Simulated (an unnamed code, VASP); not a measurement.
# TiFe: VASP beside the unnamed code

One calculation is typed for both programs; each brings its own data sets and cutoff. How far apart do they land? The cell is taken from a series of VASP runs on this material, whose earlier steps may have relaxed, scaled or displaced it; both programs get it as it stands.

Calculated with the unnamed code; plane waves, with VASP 6.6.1 beside it; relaxation of cell and atoms at PBE.

**1. Set-up**

The structure is cubic, space group Pm-3m (No. 221). Conventional cell: a = 2.950 Å, b = 2.950 Å, c = 2.950 Å, α = 90.00°, β = 90.00°, γ = 90.00°. Fe has 8 Ti at 2.55 Å nearest. Nearest to Ti lie 8 Fe at 2.55 Å. Farther neighbours are not listed.

As a file:

```
Fe Ti
1.0
     2.94985    0.00000    0.00000
     0.00000    2.94985    0.00000
     0.00000    0.00000    2.94985
Fe Ti
1 1
Direct
  0.00000 0.00000 0.00000
  0.50000 0.50000 0.50000
```

**2. VASP: relaxation of cell and atoms, PBE**

The relaxed volume is the usual yardstick between codes: its relative difference is about their pressure difference at one cell divided by the bulk modulus.

Lines of VASP's logs that name or quote its potential files are left out.

Input file INCAR:

```
SYSTEM = TiFe
PREC = Accurate
ENCUT = 450
EDIFF = 1E-06
NELM = 100
ISMEAR = 1
SIGMA = 0.15
LREAL = .FALSE.
ALGO = Normal
GGA = PE
NBANDS = 20
ISPIN = 2
MAGMOM = 3 1
LASPH = .TRUE.
LMAXMIX = 4
LORBIT = 11
LWAVE = .FALSE.
LCHARG = .FALSE.
KPAR = 4
IBRION = 2
NSW = 50
ISIF = 3
EDIFFG = -0.006
```

Input file POSCAR:

```
TiFe
1.0
    2.9498485182      0.0000000000      0.0000000000
    0.0000000000      2.9498485182      0.0000000000
    0.0000000000      0.0000000000      2.9498485182
Fe Ti
1 1
Direct
    0.0000000000      0.0000000000      0.0000000000
    0.5000000000      0.5000000000      0.5000000000
```

Input file KPOINTS:

```
Automatic mesh
0
Gamma
16 16 16
0 0 0
```

PAW data sets: Fe and Ti_sv (PBE family, release 64).

Started as:

```bash
mpirun -np 4 vasp_std
```

Numbers of over 12 decimals in the logs are rounded to 6 here.

Log:

```text
[banner, memory and clock lines left out]
running    4 mpi-ranks, on    1 nodes
 distrk:  each k-point on    1 cores,    4 groups
 distr:  one band on    1 cores,    1 groups

 POSCAR found type information on POSCAR FeTi
 POSCAR found :  2 types and       2 ions
 LDA part: xc-table for (Slater+PW92), standard interpolation
 POSCAR, INCAR and KPOINTS ok, starting setup
 FFT: planning ... GRIDC
 FFT: planning ... GRID_SOFT
 FFT: planning ... GRID
 WAVECAR not read
 entering main loop
       N       E                     dE             d eps       ncg     rms          rms(c)
DAV:   1     0.158839455659E+03    0.15884E+03   -0.91592E+03 13920   0.118E+03
DAV:   2    -0.436090875786E+01   -0.16320E+03   -0.15558E+03 13280   0.301E+02
DAV:   3    -0.174756095025E+02   -0.13115E+02   -0.12774E+02 19976   0.822E+01
DAV:   4    -0.180663460342E+02   -0.59074E+00   -0.58733E+00 15796   0.136E+01
DAV:   5    -0.180833869920E+02   -0.17041E-01   -0.17038E-01 15768   0.232E+00    0.185E+01
DAV:   6    -0.189382664872E+02   -0.85488E+00   -0.14079E+01 14824   0.488E+01    0.152E+01
DAV:   7    -0.180658946773E+02    0.87237E+00   -0.20647E+01 16864   0.400E+01    0.144E+01
DAV:   8    -0.169443439323E+02    0.11216E+01   -0.52150E+00 16868   0.193E+01    0.314E+00
DAV:   9    -0.169297426357E+02    0.14601E-01   -0.13287E-01 17352   0.326E+00    0.196E+00
DAV:  10    -0.169432205228E+02   -0.13478E-01   -0.10491E-01 17892   0.271E+00    0.108E+00
DAV:  11    -0.169412813532E+02    0.19392E-02   -0.14345E-02 17132   0.114E+00    0.306E-01
DAV:  12    -0.169414901431E+02   -0.20879E-03   -0.30476E-03 18712   0.450E-01    0.140E-01
DAV:  13    -0.169413810062E+02    0.10914E-03   -0.32522E-04 18748   0.126E-01    0.611E-02
DAV:  14    -0.169413716662E+02    0.93400E-05   -0.90406E-05 19112   0.647E-02    0.307E-02
DAV:  15    -0.169413820024E+02   -0.10336E-04   -0.82426E-05 19236   0.642E-02    0.165E-02
DAV:  16    -0.169413861076E+02   -0.41052E-05   -0.30443E-05 19684   0.373E-02    0.771E-03
DAV:  17    -0.169413866662E+02   -0.55860E-06   -0.38887E-06  8400   0.134E-02
   1 F= -.16941387E+02 E0= -.16941701E+02  d E =-.169414E+02  mag=     0.0001
 curvature:   0.00 expect dE= 0.000E+00 dE for cont linesearch  0.000E+00
 trial: gam= 0.00000 g(F)=  0.000E+00 g(S)=  0.268E-06 ort = 0.000E+00 (trialstep = 0.100E+01)
 search vector abs. value=  0.268E-06
 reached required accuracy - stopping structural energy minimisation
```

Parts of OUTCAR (step 2):

```text
ion  position               nearest neighbor table
   1  0.000  0.000  0.000-   2 2.55   2 2.55   2 2.55   2 2.55   2 2.55   2 2.55   2 2.55   2 2.55

  LATTYP: Found a simple cubic cell.
 ALAT       =     2.9498485182

 Subroutine GETGRP returns: Found 48 space group operations
 (whereof 48 operations were pure point group operations)

The static configuration has the point symmetry O_h .

 Found    165 irreducible k-points:

   k-points           NKPTS =    165   k-points in BZ     NKDIM =    165   number of bands    NBANDS=     20

   dimension x,y,z NGX =    20 NGY =   20 NGZ =   20
   dimension x,y,z NGXF=    40 NGYF=   40 NGZF=   40

   ENCUT  =  450.0 eV  33.07 Ry    5.75 a.u.   5.10  5.10  5.10*2*pi/ulx,y,z

   NELECT =      20.0000    total number of electrons

 k-points in reciprocal lattice and weights: Automatic mesh
   0.00000000  0.00000000  0.00000000       0.000
   0.06250000  0.00000000  0.00000000       0.001
   0.12500000  0.00000000  0.00000000       0.001
   0.18750000  0.00000000  0.00000000       0.001
   0.25000000  0.00000000  0.00000000       0.001
   0.31250000  0.00000000  0.00000000       0.001
   0.37500000  0.00000000  0.00000000       0.001
   0.43750000  0.00000000  0.00000000       0.001
   0.50000000  0.00000000  0.00000000       0.001
[...]
0.50000000  0.50000000  0.43750000       0.001
   0.50000000  0.50000000  0.50000000       0.000

 average (electrostatic) potential at core
       1 -40.8063       2 -72.3909

 E-fermi :   8.5327

 spin component 1
 k-point     1 :       0.0000    0.0000    0.0000
  band No.  band energies     occupation
    ...
      6       4.7687      1.00000
      7       4.7687      1.00000
      8       7.4921      1.00000
      9       7.4922      1.00000
     10       7.4922      1.00000
     11       9.7909     -0.00000
     12       9.7909     -0.00000
     13      11.6957      0.00000
     14      11.6957      0.00000
     15      11.6957      0.00000
    ...

 k-point     2 :       0.0625    0.0000    0.0000
  band No.  band energies     occupation
    ...
      6       4.8074      1.00000
      7       4.8107      1.00000
      8       7.4862      1.00000
      9       7.4863      1.00000
     10       7.5100      1.00000
     11       9.7426     -0.00000
     12       9.8101     -0.00000
     13      11.5766      0.00000
     14      11.5766      0.00000
     15      11.6735      0.00000
    ...

 k-point     3 :       0.1250    0.0000    0.0000
  band No.  band energies     occupation
    ...
      6       4.9224      1.00000
      7       4.9288      1.00000
      8       7.4700      1.00000
      9       7.4701      1.00000
     10       7.5611      1.00000
     11       9.5992     -0.00000
     12       9.8604     -0.00000
     13      11.2629     -0.00000
     14      11.2629     -0.00000
     15      11.6089      0.00000
    ...

 k-point     4 :       0.1875    0.0000    0.0000
  band No.  band energies     occupation
    ...
      6       5.0991      1.00000
      7       5.1094      1.00000
      8       7.4493      1.00000
      9       7.4493      1.00000
     10       7.6409      1.00000
     11       9.3690     -0.00000
     12       9.9224     -0.00000
     13      10.8460     -0.00000
     14      10.8460     -0.00000
     15      11.5089     -0.00000
    ...

 k-point     5 :       0.2500    0.0000    0.0000
  band No.  band energies     occupation
    ...
      6       5.2809      1.00000
      7       5.3607      1.00000
      8       7.4312      1.00000
      9       7.4312      1.00000
     10       7.7404      1.00000
     11       9.0647     -0.00000
     12       9.9557     -0.00000
     13      10.4084     -0.00000
     14      10.4084     -0.00000
     15      11.3855     -0.00000
    ...

 k-point     6 :       0.3125    0.0000    0.0000
  band No.  band energies     occupation
    ...
      6       5.4167      1.00000
      7       5.6626      1.00000
      8       7.4214      1.00000
      9       7.4214      1.00000
     10       7.8472      1.00000
     11       8.7082     -0.03496
     12       9.9005     -0.00000
     13      10.0091     -0.00000
     14      10.0091     -0.00000
     15      11.2550     -0.00000
    ...

  Total        0.0019232      0.0019232      0.0019232      0.0000000      0.0000000     -0.0000000
  in kB        0.1200409      0.1200409      0.1200409      0.0000000      0.0000000     -0.0000000
  external PRESSURE =       0.1200409 kB  Pullay stress =       0.0000000 kB

  energy-cutoff  :      450.00
  volume of cell :       25.67
      direct lattice vectors                 reciprocal lattice vectors
     2.949848518  0.000000000  0.000000000     0.339000458  0.000000000  0.000000000
     0.000000000  2.949848518  0.000000000     0.000000000  0.339000458  0.000000000
     0.000000000  0.000000000  2.949848518     0.000000000  0.000000000  0.339000458

 POSITION                                       TOTAL-FORCE (eV/Angst)
 -----------------------------------------------------------------------------------
      0.00000      0.00000      0.00000         0.000000      0.000000      0.000000
      1.47492      1.47492      1.47492         0.000000      0.000000      0.000000
 -----------------------------------------------------------------------------------
    total drift:                               -0.000000      0.000000      0.000000

  FREE ENERGIE OF THE ION-ELECTRON SYSTEM (eV)
  ---------------------------------------------------
  free  energy   TOTEN  =       -16.9413866662 eV

  energy  without entropy=      -16.9423298012  energy(sigma->0) =      -16.94170104

 reached required accuracy - stopping structural energy minimisation

 total charge
# of ion       s       p       d       tot
------------------------------------------
    1        0.512   0.492   6.378   7.382
    2        2.264   6.204   1.899  10.366
--------------------------------------------------
tot          2.776   6.696   8.277  17.749

 magnetization (x)
# of ion       s       p       d       tot
------------------------------------------
    1        0.000  -0.000   0.002   0.001
    2       -0.000  -0.000  -0.001  -0.001
--------------------------------------------------
tot         -0.000  -0.000   0.001   0.000

[... 6 further parts left out ...]
```

CONTCAR:

```
TiFe
   1.00000000000000
     2.9498485182000000    0.0000000000000000    0.0000000000000000
     0.0000000000000000    2.9498485182000000    0.0000000000000000
     0.0000000000000000    0.0000000000000000    2.9498485182000000
  Fe              Ti
     1     1
Direct
     0.0000000000000000    0.0000000000000000    0.0000000000000000
     0.5000000000000000    0.5000000000000000    0.5000000000000000
```

The run keeps the 48 symmetry operations of its start, so it cannot find a distortion of lower symmetry.

(Continued in part 2 of 2.)

[Lines on the potential files, build, host, timing and source positions are cut from VASP's logs without a mark.]

[Logs are printed without paths, hosts, clocks, repeated set-up lines and the standing remarks that a program may print on its own settings, such as how far it seeks lower states.]

[Hosts, paths, dates, database ids (printed as entryN), source tags and the programs' standing remarks are cut or masked in the printed files.]
